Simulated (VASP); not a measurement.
# Li4ZrO4 (Cmcm) in VASP: electric field gradients with r2SCAN

Aim: the electric field gradients of Li4ZrO4 with r2SCAN.

Program: VASP 6.6.1. These are calculated values, not measurements. Logs are shortened: lines on timing, memory, paths and dates and some standing lists are left out, and cuts for length are marked.

### Step 1. The structure

Symmetry: Cmcm, No. 63, orthorhombic system. The conventional cell has a = 8.292 Å, b = 7.480 Å, c = 6.462 Å, α = 90.00°, β = 90.00°, γ = 90.00°. Li (site symmetry 2) has 4 O at 1.97 to 1.99 Å as nearest neighbours. Li (site symmetry m) is surrounded by 4 O at 1.99 to 2.19 Å. Zr (site symmetry m2m) has 4 O at 2.00 to 2.01 Å as nearest neighbours. O (site symmetry m) is surrounded by 4 Li at 1.97 to 2.19 Å and 1 Zr at 2.01 Å. O (site symmetry m) is surrounded by 4 Li at 1.99 Å and 1 Zr at 2.00 Å.

The cell comes from a database or a generator and needn't be the stable form of this composition.

### Step 2. Electric field gradients, r2SCAN

POSCAR reads:

```
Li4ZrO4
1.0
    4.1461590000     -3.7400520000      0.0000000000
    4.1461590000      3.7400520000      0.0000000000
    0.0000000000      0.0000000000      6.4621770000
Li Zr O
8 2 8
Direct
    0.8434960000      0.8434960000      0.0000000000
    0.8434960000      0.8434960000      0.5000000000
    0.4014500000      0.8818650000      0.2500000000
    0.8818650000      0.4014500000      0.7500000000
    0.1181350000      0.5985500000      0.2500000000
    0.5985500000      0.1181350000      0.7500000000
    0.1565040000      0.1565040000      0.0000000000
    0.1565040000      0.1565040000      0.5000000000
    0.3457330000      0.6542670000      0.7500000000
    0.6542670000      0.3457330000      0.2500000000
    0.7267960000      0.6905750000      0.2500000000
    0.6905750000      0.7267960000      0.7500000000
    0.7980480000      0.2019520000      0.5110360000
    0.7980480000      0.2019520000      0.9889640000
    0.2019520000      0.7980480000      0.0110360000
    0.2019520000      0.7980480000      0.4889640000
    0.3094250000      0.2732040000      0.2500000000
    0.2732040000      0.3094250000      0.7500000000
```

INCAR.step1 reads:

```
PREC = Accurate
ENCUT = 520
ISMEAR = -1
SIGMA = 0.02
LREAL = Auto
LASPH = True
NELM = 100
NBANDS = 63
GGA = PE
ALGO = Normal
EDIFF = 1E-4
LWAVE = True
LCHARG = False
```

INCAR.step2 reads:

```
PREC = Accurate
ENCUT = 520
EDIFF = 1E-8
ISMEAR = -1
SIGMA = 0.02
LREAL = Auto
LASPH = True
NELM = 100
ALGO = Normal
ISIF = 2
LWAVE = False
LCHARG = False
METAGGA = R2SCAN
LMIXTAU = True
LEFG = True
NBANDS = 63
ISTART = 1
```

KPOINTS reads:

```
regular mesh
0
Gamma
  4 4 3
```

Potentials or basis: VASP PAW PBE potentials, release 64 (Li_sv, Zr_sv, O).

The run is started by

```console
> cat potpaw_PBE.64/Li_sv/POTCAR potpaw_PBE.64/Zr_sv/POTCAR potpaw_PBE.64/O/POTCAR > POTCAR
> cp INCAR.step1 INCAR
> mpirun -np 1 vasp_std > vasp.out
> cp INCAR.step2 INCAR
> mpirun -np 1 vasp_std > vasp.out
```

OUTCAR:

```text
PREC = Accurate
   ENCUT = 520
   EDIFF = 1E-8
   ISMEAR = -1
   LREAL = Auto
   LASPH = True
   NELM = 100
   ISIF = 2
   METAGGA = R2SCAN
   ISTART = 1

 ion  position               nearest neighbor table
   1  0.843  0.843  0.000-  11 1.97  12 1.97  14 1.99  15 1.99   5 2.53   6 2.53   7 2.60
   2  0.843  0.843  0.500-  11 1.97  12 1.97  13 1.99  16 1.99   5 2.53   6 2.53   8 2.60
   3  0.401  0.882  0.250-  15 1.99  16 1.99  11 2.01  17 2.19   5 2.35   7 2.53   8 2.53  10 3.07
                            10 3.18
   4  0.882  0.401  0.750-  13 1.99  14 1.99  12 2.01  18 2.19   6 2.35   7 2.53   8 2.53   9 3.07
                             9 3.18
   5  0.118  0.599  0.250-  15 1.99  16 1.99  17 2.01  11 2.19   3 2.35   2 2.53   1 2.53  10 3.07
                            10 3.18
   6  0.599  0.118  0.750-  13 1.99  14 1.99  18 2.01  12 2.19   4 2.35   2 2.53   1 2.53   9 3.07
                             9 3.18
   7  0.157  0.157  0.000-  17 1.97  18 1.97  14 1.99  15 1.99   3 2.53   4 2.53   1 2.60
   8  0.157  0.157  0.500-  17 1.97  18 1.97  13 1.99  16 1.99   3 2.53   4 2.53   2 2.60
   9  0.346  0.654  0.750-  15 2.00  16 2.00  12 2.01  18 2.01   4 3.07   6 3.07   4 3.18   6 3.18

  10  0.654  0.346  0.250-  13 2.00  14 2.00  11 2.01  17 2.01   3 3.07   5 3.07   3 3.18   5 3.18

  11  0.727  0.691  0.250-   1 1.97   2 1.97  10 2.01   3 2.01   5 2.19
  12  0.691  0.727  0.750-   1 1.97   2 1.97   9 2.01   4 2.01   6 2.19
  13  0.798  0.202  0.511-   4 1.99   6 1.99   2 1.99   8 1.99  10 2.00
  14  0.798  0.202  0.989-   4 1.99   6 1.99   1 1.99   7 1.99  10 2.00
  15  0.202  0.798  0.011-   3 1.99   5 1.99   1 1.99   7 1.99   9 2.00
  16  0.202  0.798  0.489-   3 1.99   5 1.99   2 1.99   8 1.99   9 2.00
  17  0.309  0.273  0.250-   7 1.97   8 1.97  10 2.01   5 2.01   3 2.19
  18  0.273  0.309  0.750-   7 1.97   8 1.97   9 2.01   6 2.01   4 2.19

  LATTYP: Found a base centered orthorhombic cell.
 ALAT       =     7.4801040000
 B/A-ratio  =     1.1085832496
 C/A-ratio  =     0.8639153948

  Lattice vectors:

 A1 = (  -4.1461590000,  -3.7400520000,   0.0000000000)
 A2 = (   4.1461590000,  -3.7400520000,   0.0000000000)
 A3 = (   0.0000000000,   0.0000000000,   6.4621770000)

Analysis of symmetry for initial positions (statically):
=====================================================================
 Subroutine PRICEL returns:
 Original cell was already a primitive cell.

 Routine SETGRP: Setting up the symmetry group for a
 base centered orthorhombic supercell.

[... 1084 lines left out ...]
  --------------------------------------------------------------------------------------
  -------------------------------------------------------------------------------------
  Total       -6.4526900     -5.9089414     -6.2108769      0.0000000      0.0000000      0.0000000
  in kB      -51.5844664    -47.2376005    -49.6513504      0.0000000      0.0000000      0.0000000
  external PRESSURE =     -49.4911391 kB  Pullay stress =       0.0000000 kB

 VOLUME and BASIS-vectors are now :
 -----------------------------------------------------------------------------
  energy-cutoff  :      520.00
  volume of cell :      200.42
      direct lattice vectors                 reciprocal lattice vectors
     4.146159000 -3.740052000  0.000000000     0.120593542 -0.133687981  0.000000000
     4.146159000  3.740052000  0.000000000     0.120593542  0.133687981  0.000000000
     0.000000000  0.000000000  6.462177000     0.000000000  0.000000000  0.154746612

 POSITION                                       TOTAL-FORCE (eV/Angst)
 -----------------------------------------------------------------------------------
      6.99454      0.00000      0.00000         0.042875      0.000000     -0.000000
      6.99454      0.00000      3.23109         0.042875      0.000000      0.000000
      5.32083      1.79678      1.61554        -0.043287      0.091402      0.000000
      5.32083     -1.79678      4.84663        -0.043287     -0.091402      0.000000
      2.97149      1.79678      1.61554         0.043287      0.091402      0.000000
      2.97149     -1.79678      4.84663         0.043287     -0.091402      0.000000
[... 10 lines left out ...]
      2.41567     -0.13547      1.61554         0.330947     -0.208207     -0.000000
      2.41567      0.13547      4.84663         0.330947      0.208207      0.000000
 -----------------------------------------------------------------------------------
    total drift:                                0.000000     -0.000000     -0.000000

  FREE ENERGIE OF THE ION-ELECTRON SYSTEM (eV)
  ---------------------------------------------------
  free  energy   TOTEN  =      -159.6260616293 eV

  energy  without entropy=     -159.6260616293  energy(sigma->0) =     -159.62606163

 Electric field gradients (V/A^2)
---------------------------------------------------------------------
 ion       V_xx      V_yy      V_zz      V_xy      V_xz      V_yz
---------------------------------------------------------------------
   1      -0.615     0.715    -0.100    -0.000    -0.000     0.043
   2      -0.615     0.715    -0.100    -0.000    -0.000    -0.043
   3       1.256    -0.772    -0.484     0.585     0.000    -0.000
   4       1.256    -0.772    -0.484    -0.585     0.000     0.000
   5       1.256    -0.772    -0.484    -0.585     0.000    -0.000
   6       1.256    -0.772    -0.484     0.585     0.000    -0.000
[... 10 lines left out ...]
  17       0.402    13.255   -13.657     7.548     0.000    -0.000
  18       0.402    13.255   -13.657    -7.548    -0.000     0.000
---------------------------------------------------------------------

 Electric field gradients after diagonalization (V/A^2)
 (convention: |V_zz| > |V_xx| > |V_yy|)
----------------------------------------------------------------------
 ion       V_xx      V_yy      V_zz     asymmetry (V_yy - V_xx)/ V_zz
----------------------------------------------------------------------
   1      -0.615    -0.102     0.717       0.715
   2      -0.615    -0.102     0.717       0.715
   3      -0.929    -0.484     1.413       0.315
   4      -0.929    -0.484     1.413       0.315
   5      -0.929    -0.484     1.413       0.315
   6      -0.929    -0.484     1.413       0.315
[... 10 lines left out ...]
  17     -13.657    -3.085    16.742       0.632
  18     -13.657    -3.085    16.742       0.632
----------------------------------------------------------------------

           NMR quadrupolar parameters

 Cq : quadrupolar parameter    Cq=e*Q*V_zz/h
 eta: asymmetry parameters     (V_yy - V_xx)/ V_zz
 Q  : nuclear electric quadrupole moment in mb (millibarn)
----------------------------------------------------------------------
 ion       Cq(MHz)       eta       Q (mb)
----------------------------------------------------------------------
   1       0.002       0.715       1.000
   2       0.002       0.715       1.000
   3       0.003       0.315       1.000
   4       0.003       0.315       1.000
   5       0.003       0.315       1.000
   6       0.003       0.315       1.000
[... 10 lines left out ...]
  17       0.040       0.632       1.000
  18       0.040       0.632       1.000
----------------------------------------------------------------------
```

OUTCAR.step1:

```text
PREC = Accurate
   ENCUT = 520
   ISMEAR = -1
   LREAL = Auto
   LASPH = True
[... 1154 lines left out ...]
      2.97149      1.79678      1.61554         0.008767      0.041162      0.000000
      2.97149     -1.79678      4.84663         0.008767     -0.041162      0.000000
[... 10 lines left out ...]
      2.41567     -0.13547      1.61554         0.261006     -0.162830      0.000000
      2.41567      0.13547      4.84663         0.261006      0.162830      0.000000
 -----------------------------------------------------------------------------------
    total drift:                                0.000000     -0.000000     -0.000000

  FREE ENERGIE OF THE ION-ELECTRON SYSTEM (eV)
  ---------------------------------------------------
  free  energy   TOTEN  =      -115.8251088515 eV

  energy  without entropy=     -115.8251088515  energy(sigma->0) =     -115.82510885
```

Run time: 15 min. Hardware: 1 thread of Intel Xeon 6975P-C (Granite Rapids), shared host; peak memory 0.36 GiB.

What came out:

```yaml
Free_energy: -159.6261 eV
Largest_force: 0.443 eV/Å
Band_gap_on_the_k_mesh: 4.94 eV, indirect (least direct gap 5.16 eV)
```

Forces in eV/Å, atoms in the order of the input:
```
Li   0.043  0.000  0.000
Li   0.043  0.000  0.000
Li  -0.043  0.091  0.000
Li  -0.043 -0.091  0.000
Li   0.043  0.091  0.000
Li   0.043 -0.091  0.000
Li  -0.043  0.000  0.000
Li  -0.043  0.000  0.000
Zr   0.000  0.081  0.000
Zr   0.000 -0.081  0.000
O   -0.331 -0.208  0.000
O   -0.331  0.208  0.000
O    0.000  0.277 -0.346
O    0.000  0.277  0.346
O    0.000 -0.277 -0.346
O    0.000 -0.277  0.346
O    0.331 -0.208  0.000
O    0.331  0.208  0.000
```

Electric field gradients, principal values (V/Å²):
| atom | Vxx | Vyy | Vzz |
| --- | --- | --- | --- |
| 1 Li | -0.102 | -0.615 | 0.717 |
| 2 Li | -0.102 | -0.615 | 0.717 |
| 3 Li | -0.484 | -0.929 | 1.413 |
| 4 Li | -0.484 | -0.929 | 1.413 |
| 5 Li | -0.484 | -0.929 | 1.413 |
| 6 Li | -0.484 | -0.929 | 1.413 |
| 7 Li | -0.102 | -0.615 | 0.717 |
| 8 Li | -0.102 | -0.615 | 0.717 |
| 9 Zr | -30.252 | -47.678 | 77.930 |
| 10 Zr | -30.252 | -47.678 | 77.930 |
| 11 O | -3.085 | -13.657 | 16.742 |
| 12 O | -3.085 | -13.657 | 16.742 |
| 13 O | 5.373 | 6.747 | -12.119 |
| 14 O | 5.373 | 6.747 | -12.119 |
| 15 O | 5.373 | 6.747 | -12.119 |
| 16 O | 5.373 | 6.747 | -12.119 |
| 17 O | -3.085 | -13.657 | 16.742 |
| 18 O | -3.085 | -13.657 | 16.742 |

Caveat: the cutoff is under 1.25 times the usual one of these potentials, so pressure, stress and relaxed cells hold a basis-set (Pulay) error; the PAW data sets were made with another functional, which shifts forces and pressure a little; an odd mesh through Γ misses points on the zone boundary, where band edges often lie. r2SCAN opens gaps a little over a GGA but as a rule still falls short of measured ones.
